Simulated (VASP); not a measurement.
# Be3N2 (P-3m1) in VASP: further runs

Runs on Be3N2. Level: PBEsol. Tasks: single point, relaxation of volume and atoms at fixed shape.

Program: VASP 6.6.1. These are calculated values, not measurements. Logs are shortened: lines on timing, memory, paths and dates and some standing lists are left out, and cuts for length are marked.

**1. The cell of the first run**

The structure is trigonal, space group P-3m1 (No. 164). The conventional cell has a = 2.803 Å, b = 2.803 Å, c = 4.642 Å, α = 90.00°, β = 90.00°, γ = 120.00°. Be (site symmetry -3m) has 6 N at 2.00 Å and 6 Be at 2.30 Å within 2.6 Å. Within 2.2 Å of Be (site symmetry 3m) lie 4 N at 1.68 to 1.84 Å and 3 Be at 2.13 Å. N (site symmetry 3m) has 7 Be at 1.68 to 2.00 Å within 2.2 Å.

**2. Single point, PBEsol**

Input file INCAR:

```
PREC = Accurate ; ENCUT = 600
EDIFF = 1E-6 ; ISMEAR = 1
SIGMA = 0.02 ; LREAL = F
LASPH = T ; NELM = 120
ALGO = Normal ; ISIF = 2
LWAVE = F ; LCHARG = F
GGA = PS ; NBANDS = 16
GGA_COMPAT = F
```

Input file KPOINTS:

```
Automatic mesh
0
Gamma
  19 19 10
```

Input file POSCAR:

```
Be3N2
1.0
    2.8029518518      0.0000000029      0.0000000000
   -1.4014759284      2.4274275078      0.0000000000
    0.0000000000      0.0000000000      4.6424662628
Be N
3 2
Direct
    0.0000000000      0.0000000000      0.0000000000
    0.6666666667      0.3333333333      0.6492450236
    0.3333333333      0.6666666667      0.3507549764
    0.3333333333      0.6666666667      0.7477013000
    0.6666666667      0.3333333333      0.2522987000
```

Potentials or basis: VASP PAW PBE potentials, release 64 (Be, N).

The run is started by

```console
cat potpaw_PBE.64/Be/POTCAR potpaw_PBE.64/N/POTCAR > POTCAR
mpirun -np 1 vasp_std > vasp.out
```

OUTCAR:

```text
PREC = Accurate
   ENCUT = 600
   EDIFF = 1E-6
   ISMEAR = 1
   LREAL = F
   LASPH = T
   NELM = 120
   ISIF = 2
   GGA = PS

 ion  position               nearest neighbor table
   1  0.000  0.000  0.000-   4 2.00   5 2.00   4 2.00   5 2.00   5 2.00   4 2.00   2 2.30   3 2.30
                             3 2.30   2 2.30   3 2.30   2 2.30
   2  0.667  0.333  0.649-   4 1.68   4 1.68   4 1.68   5 1.84   3 2.13   3 2.13   3 2.13   1 2.30
                             1 2.30   1 2.30
   3  0.333  0.667  0.351-   5 1.68   5 1.68   5 1.68   4 1.84   2 2.13   2 2.13   2 2.13   1 2.30
                             1 2.30   1 2.30
   4  0.333  0.667  0.748-   2 1.68   2 1.68   2 1.68   3 1.84   1 2.00   1 2.00   1 2.00
   5  0.667  0.333  0.252-   3 1.68   3 1.68   3 1.68   2 1.84   1 2.00   1 2.00   1 2.00

  LATTYP: Found a hexagonal cell.
 ALAT       =     2.8029518518
 C/A-ratio  =     1.6562775632

  Lattice vectors:

 A1 = (   2.8029518518,   0.0000000029,   0.0000000000)
 A2 = (  -1.4014759284,   2.4274275078,   0.0000000000)
 A3 = (   0.0000000000,   0.0000000000,   4.6424662628)

Analysis of symmetry for initial positions (statically):
=====================================================================
 Subroutine PRICEL returns:
 Original cell was already a primitive cell.

 Routine SETGRP: Setting up the symmetry group for a
 hexagonal supercell.

 Subroutine GETGRP returns: Found 12 space group operations
 (whereof 12 operations were pure point group operations)
 out of a pool of 24 trial point group operations.

The static configuration has the point symmetry D_3d.

Analysis of symmetry for dynamics (positions and initial velocities):
=====================================================================
 Subroutine PRICEL returns:
 Original cell was already a primitive cell.

 Routine SETGRP: Setting up the symmetry group for a
 hexagonal supercell.

 Subroutine GETGRP returns: Found 12 space group operations
 (whereof 12 operations were pure point group operations)
 out of a pool of 24 trial point group operations.

The dynamic configuration has the point symmetry D_3d.

 Subroutine INISYM returns: Found 12 space group operations
 (whereof 12 operations are pure point group operations),
 and found     1 'primitive' translations

----------------------------------------------------------------------------------------

                                     Primitive cell

  volume of cell :      31.5872

  direct lattice vectors                    reciprocal lattice vectors
     2.802951852  0.000000003  0.000000000     0.356766742  0.205979375  0.000000000
    -1.401475928  2.427427508  0.000000000    -0.000000000  0.411958749  0.000000000
     0.000000000  0.000000000  4.642466263     0.000000000  0.000000000  0.215402750

  length of vectors
     2.802951852  2.802951852  4.642466263     0.411958749  0.411958749  0.215402750

  position of ions in fractional coordinates (direct lattice)
     0.000000000  0.000000000  0.000000000
     0.666666667  0.333333333  0.649245024
     0.333333333  0.666666667  0.350754976
     0.333333333  0.666666667  0.747701300
     0.666666667  0.333333333  0.252298700

  ion indices of the primitive-cell ions
   primitive index   ion index
                 1           1
                 2           2
                 3           3
                 4           4
                 5           5

----------------------------------------------------------------------------------------

 KPOINTS: Automatic mesh

Automatic generation of k-mesh.
 Grid dimensions read from file:
 generate k-points for:   19   19   10

 Generating k-lattice:

  Cartesian coordinates                     Fractional coordinates (reciprocal lattice)
     0.018777197  0.010841020  0.000000000     0.052631579  0.000000000  0.000000000
    -0.000000000  0.021682039  0.000000000     0.000000000  0.052631579  0.000000000
     0.000000000  0.000000000  0.021540275     0.000000000  0.000000000  0.100000000

  Length of vectors
     0.021682039  0.021682039  0.021540275

  Shift w.r.t. Gamma in fractional coordinates (k-lattice)
     0.000000000  0.000000000  0.000000000

 Subroutine IBZKPT returns following result:
 ===========================================

 Found    360 irreducible k-points:

 Following reciprocal coordinates:
            Coordinates               Weight
  0.000000  0.000000  0.000000      1.000000
  0.052632  0.000000  0.000000      6.000000
  0.105263  0.000000  0.000000      6.000000
  0.157895  0.000000  0.000000      6.000000
  0.210526 -0.000000  0.000000      6.000000
  0.263158  0.000000  0.000000      6.000000
[... 16 lines left out ...]
  0.263158  0.105263  0.000000     12.000000
  0.315789  0.105263  0.000000     12.000000
 [... further k-points ...]
   k-points           NKPTS =    360   k-points in BZ     NKDIM =    360   number of bands    NBANDS=     16
   number of dos      NEDOS =    301   number of ions     NIONS =      5
   total plane-waves  NPLWV =  23040
   dimension x,y,z NGX =    24 NGY =   24 NGZ =   40
   dimension x,y,z NGXF=    48 NGYF=   48 NGZF=   80
   ions per type =               3   2
   NGX,Y,Z   is equivalent  to a cutoff of  14.23, 14.23, 14.32 a.u.
   NGXF,Y,Z  is equivalent  to a cutoff of  28.47, 28.47, 28.65 a.u.
 SYSTEM =  unknown system
   PREC   = accura    normal or accurate (medium, high low for compatibility)
   ISTART =      0    job   : 0-new  1-cont  2-samecut
   ICHARG =      2    charge: 1-file 2-atom 10-const
   ISPIN  =      1    spin polarized calculation?
   LNONCOLLINEAR =      F non collinear calculations
   LSORBIT =      F    spin-orbit coupling
   LASPH  =      T    aspherical Exc in radial PAW
   ENCUT  =  600.0 eV  44.10 Ry    6.64 a.u.   5.60  5.60  9.27*2*pi/ulx,y,z
   NELM   =    120;   NELMIN=  2; NELMDL= -5     # of ELM steps
   EDIFF  = 0.1E-05   stopping-criterion for ELM
   LREAL  =      F    real-space projection
   EDIFFG = 0.1E-04   stopping-criterion for IOM
   NSW    =      0    number of steps for IOM
   IBRION =     -1    ionic relax: 0-MD 1-quasi-New 2-CG
   NFREE  =      0    steps in history (QN), initial steepest desc. (CG)
   ISIF   =      2    stress and relaxation
   ISYM   =      2    0-nonsym 1-usesym 2-fastsym
   POTIM  = 0.5000    time-step for ionic-motion
   TEBEG  =    0.0;   TEEND  =   0.0 temperature during run
   PSTRESS=    0.0 pullay stress
   NELECT =      16.0000    total number of electrons
   NUPDOWN=      -1.0000    fix difference up-down
   EMIN   =  10.00;   EMAX   =-10.00  energy-range for DOS
   EFERMI =   0.00;   METHOD = LEGACY
   ISMEAR =     1;   SIGMA  =   0.02  broadening in eV -4-tet -1-fermi 0-gaus
   EFERMI_NEDOS =   21; number of points for ismear=-14 and -15
   IALGO  =     38    algorithm
   IMIX   =      4    mixing-type and parameters
     AMIX     =   0.40;   BMIX     =  1.00
     AMIX_MAG =   1.60;   BMIX_MAG =  1.00
  volume/ion in A,a.u.               =       6.32        42.63
  Fermi-wavevector in a.u.,A,eV,Ry     =   1.305002  2.466097 23.171143  1.703031
  Thomas-Fermi vector in A             =   2.435900
   LORBIT       =      0    0 simple, 1 ext, 2 COOP (PROOUT), +10 PAW based schemes
   GGA     = PS    functional components
   LHFCALC =     F    Hartree Fock is set to
   AEXX    =    0.0000 exact exchange contribution
   IVDW    =     0    specifies the selected vdW correction
   LEPSILON=     F    determine dielectric tensor
   LRPA    =     F    only Hartree local field effects (RPA)
 non-spin polarized calculation
 Methfessel and Paxton  Order N= 1 SIGMA  =   0.02
  energy-cutoff  :      600.00
  volume of cell :       31.59
 maximum number of plane-waves:      1099
 NGX is ok and might be reduce to    24
   NGX = 11   NGY = 11   NGZ = 19

 number of electron      16.0000001 magnetization

 Free energy of the ion-electron system (eV)
  ---------------------------------------------------
  ext. energy  EPLUGINS =         0.00000000
  ---------------------------------------------------
  free energy    TOTEN  =       -34.00972031 eV

  energy without entropy =      -34.00972624  energy(sigma->0) =      -34.00972228

 E-fermi :   7.1650     XC(G=0): -11.9491

 val. band max:        7.1517003092   @ k =   0.0526   0.0526   0.0000
 cond. band min:      11.3127163716   @ k =  -0.0000   0.4737   0.4000
 fundamental gap:      4.1610160624
 Fermi energy:         7.1649508039

 k-point     1 :       0.0000    0.0000    0.0000
  band No.  band energies     occupation
      1     -10.0699      2.00000
      2      -7.4141      2.00000
      3      -1.2517      2.00000
      4       5.6638      2.00000
      5       5.6638      2.00000
      6       6.7998      2.00000
[... 8 lines left out ...]
     15      18.4490      0.00000
     16      20.5390      0.00000

 k-point     2 :       0.0526    0.0000    0.0000
  band No.  band energies     occupation
      1     -10.0285      2.00000
      2      -7.3841      2.00000
      3      -1.2064      2.00000
      4       5.3855      2.00000
      5       5.5434      2.00000
      6       6.6360      2.00000
[... 8 lines left out ...]
     15      18.5125      0.00000
     16      20.2821      0.00000

 k-point     3 :       0.1053    0.0000    0.0000
  band No.  band energies     occupation
      1      -9.9050      2.00000
      2      -7.2964      2.00000
      3      -1.0717      2.00000
      4       4.7019      2.00000
      5       5.2358      2.00000
      6       6.1633      2.00000
[... 8 lines left out ...]
     15      18.6489      0.00000
     16      19.5846      0.00000

 k-point     4 :       0.1579    0.0000    0.0000
  band No.  band energies     occupation
      1      -9.7021      2.00000
      2      -7.1586      2.00000
      3      -0.8506      2.00000
      4       3.8166      2.00000
      5       4.8348      2.00000
      6       5.4703      2.00000
[... 8 lines left out ...]
     15      18.7826      0.00000
     16      19.0268      0.00000
[... 324 lines left out ...]
 k-point    22 :       0.2105    0.1053    0.0000
  band No.  band energies     occupation
      1      -8.9675      2.00000
      2      -6.7387      2.00000
      3      -0.0555      2.00000
      4       1.9774      2.00000
      5       2.8707      2.00000
      6       4.5074      2.00000
[... 8 lines left out ...]
     15      19.2770      0.00000
     16      20.6976      0.00000

 k-point    23 :       0.2632    0.1053    0.0000
  band No.  band energies     occupation
      1      -8.5760      2.00000
      2      -6.5855      2.00000
      3       0.3445      2.00000
      4       1.1917      2.00000
      5       2.3926      2.00000
      6       3.8881      2.00000
[... 8 lines left out ...]
     15      19.6750      0.00000
     16      21.0763      0.00000

 k-point    24 :       0.3158    0.1053    0.0000
  band No.  band energies     occupation
      1      -8.1563      2.00000
      2      -6.4979      2.00000
      3       0.5170      2.00000
      4       0.7503      2.00000
      5       2.0368      2.00000
      6       3.3814      2.00000
[... 8 lines left out ...]
     15      20.1672      0.00000
     16      21.2340      0.00000

 [... further k-points ...]
[... 5 lines left out ...]
  --------------------------------------------------------------------------------------
  -------------------------------------------------------------------------------------
  Total        0.1841112      0.1841112     -0.0770021      0.0000000      0.0000000      0.0000000
  in kB        9.3385666      9.3385666     -3.9057332      0.0000000      0.0000000      0.0000000
  external PRESSURE =       4.9238000 kB  Pullay stress =       0.0000000 kB

 VOLUME and BASIS-vectors are now :
 -----------------------------------------------------------------------------
  energy-cutoff  :      600.00
  volume of cell :       31.59
      direct lattice vectors                 reciprocal lattice vectors
     2.802951852  0.000000003  0.000000000     0.356766742  0.205979375  0.000000000
    -1.401475928  2.427427508  0.000000000    -0.000000000  0.411958749  0.000000000
     0.000000000  0.000000000  4.642466263     0.000000000  0.000000000  0.215402750

 POSITION                                       TOTAL-FORCE (eV/Angst)
 -----------------------------------------------------------------------------------
      0.00000      0.00000      0.00000         0.000000      0.000000      0.000000
      1.40148      0.80914      3.01410         0.000000      0.000000     -0.003744
     -0.00000      1.61829      1.62837        -0.000000      0.000000      0.003744
     -0.00000      1.61829      3.47118         0.000000     -0.000000      0.017573
      1.40148      0.80914      1.17129        -0.000000      0.000000     -0.017573
 -----------------------------------------------------------------------------------
    total drift:                                0.000000     -0.000000      0.000000

  FREE ENERGIE OF THE ION-ELECTRON SYSTEM (eV)
  ---------------------------------------------------
  free  energy   TOTEN  =       -34.0097203055 eV

  energy  without entropy=      -34.0097262362  energy(sigma->0) =      -34.00972228
```

It took 4.6 min on 1 thread of AMD EPYC 7R13, shared host; peak memory 0.27 GiB.

What came out:

```
Free energy            : -34.0097 eV
Pressure               : 0.5 GPa
Largest force          : 0.018 eV/Å
Band gap on the k mesh : 4.16 eV (least direct gap 5.91 eV)
```

Forces in eV/Å, atoms in the order of the input:
```
Be   0.000  0.000  0.000
Be   0.000  0.000 -0.004
Be   0.000  0.000  0.004
N    0.000  0.000  0.018
N    0.000  0.000 -0.018
```

Levels at points of the mesh, in eV from the valence-band top:
```csv
k point,band 6,band 7,band 8,band 9,band 10,band 11
"(0.00, 0.00, 0.00)",-0.35,-0.35,-0.05,6.50,7.22,8.36
"(0.00, 0.00, 0.50)",-1.25,-0.56,-0.56,6.70,7.95,7.95
```

Caveat: the PAW data sets were made with another functional, which shifts forces and pressure a little. A k mesh can miss the band edges.

**3. Relaxation of volume and atoms at fixed shape, PBEsol**

This run uses another cell than the first one, of 6.42 Å³/atom.

Input file INCAR:

```
SYSTEM = Be3N2
PREC = Accurate
ENCUT = 600
EDIFF = 1E-7
ISMEAR = 1
SIGMA = 0.02
LREAL = .FALSE.
LASPH = .TRUE.
NELM = 120
ALGO = Normal
ISIF = 8
LWAVE = .FALSE.
LCHARG = .FALSE.
GGA = PS
IBRION = 2
NSW = 80
EDIFFG = -0.03
GGA_COMPAT = .FALSE.
NELMIN = 4
```

Input file KPOINTS:

```
regular mesh
0
G
  19 19 10
  0 0 0
```

Input file POSCAR:

```
Be3N2
1.0
    2.8177777100      0.0000000000      0.0000000000
   -1.4088888600      2.4402670800      0.0000000000
    0.0000000000      0.0000000000      4.6670220000
Be N
3 2
Direct
    0.0000000000      0.0000000000      0.0000000000
    0.6666666700      0.3333333300      0.6496330000
    0.3333333300      0.6666666700      0.3503670000
    0.3333333300      0.6666666700      0.7470580000
    0.6666666700      0.3333333300      0.2529420000
```

Potentials or basis: VASP PAW PBE potentials, release 64 (Be, N).

The run is started by

```console
cat potpaw_PBE.64/Be/POTCAR potpaw_PBE.64/N/POTCAR > POTCAR
mpirun -np 1 vasp_std > vasp.out
```

Run time: 12 min. Hardware: 1 thread of AMD EPYC 7R13, shared host; peak memory 0.25 GiB.

Results (log left out):

| Item | Value |
| --- | --- |
| Free energy | -34.0108 eV |
| Relaxed volume | 6.33 Å³/atom |
| Relaxed cell | a = 2.805 Å, b = 2.805 Å, c = 4.646 Å, α = 90.00°, β = 90.00°, γ = 120.00° |
| Space group after relaxing (to 0.1 Å) | P-3m1 (No. 164) |
| Energy gained by relaxing | 0.9 meV/atom |
| Ionic steps | 4 |
| Pressure after relaxing | 0.0 GPa |
| Largest force after relaxing | 0.014 eV/Å |
| Band gap on the k mesh | 4.15 eV (least direct gap 5.90 eV) |

Forces on the atoms (eV/Å):
```
Be   0.000  0.000  0.000
Be   0.000  0.000  0.005
Be   0.000  0.000 -0.005
N    0.000  0.000 -0.014
N    0.000  0.000  0.014
```

Stress tensor (GPa, compression positive):
```
 0.39  0.00  0.00
 0.00  0.39  0.00
 0.00  0.00 -0.82
```

The path:
```
step  energy change (eV)  largest force (eV/Å)  pressure (GPa)  volume (Å³)
   1              0.0000                0.0409           -2.99        32.09
   2             -0.0039                0.0520            0.90        31.54
   3             -0.0042                0.0496            0.07        31.65
   4             -0.0043                0.0143           -0.02        31.65
```

Final structure:
```
Be N
1.0
     2.80481    0.00000    0.00000
    -1.40241    2.42904    0.00000
     0.00000    0.00000    4.64555
Be N
3 2
Cartesian
  0.0000 0.0000 0.0000
  1.4024 0.8097 3.0160
  0.0000 1.6194 1.6296
  0.0000 1.6194 3.4744
  1.4024 0.8097 1.1712
```

Levels at points of the mesh, in eV from the valence-band top:
| k point | band 6 | band 7 | band 8 | band 9 | band 10 | band 11 |
| --- | --- | --- | --- | --- | --- | --- |
| (0.00, 0.00, 0.00) | -0.35 | -0.35 | -0.05 | 6.47 | 7.20 | 8.35 |
| (0.00, 0.00, 0.50) | -1.25 | -0.56 | -0.56 | 6.68 | 7.94 | 7.94 |

Caveat: the PAW data sets were made with another functional, which shifts forces and pressure a little.
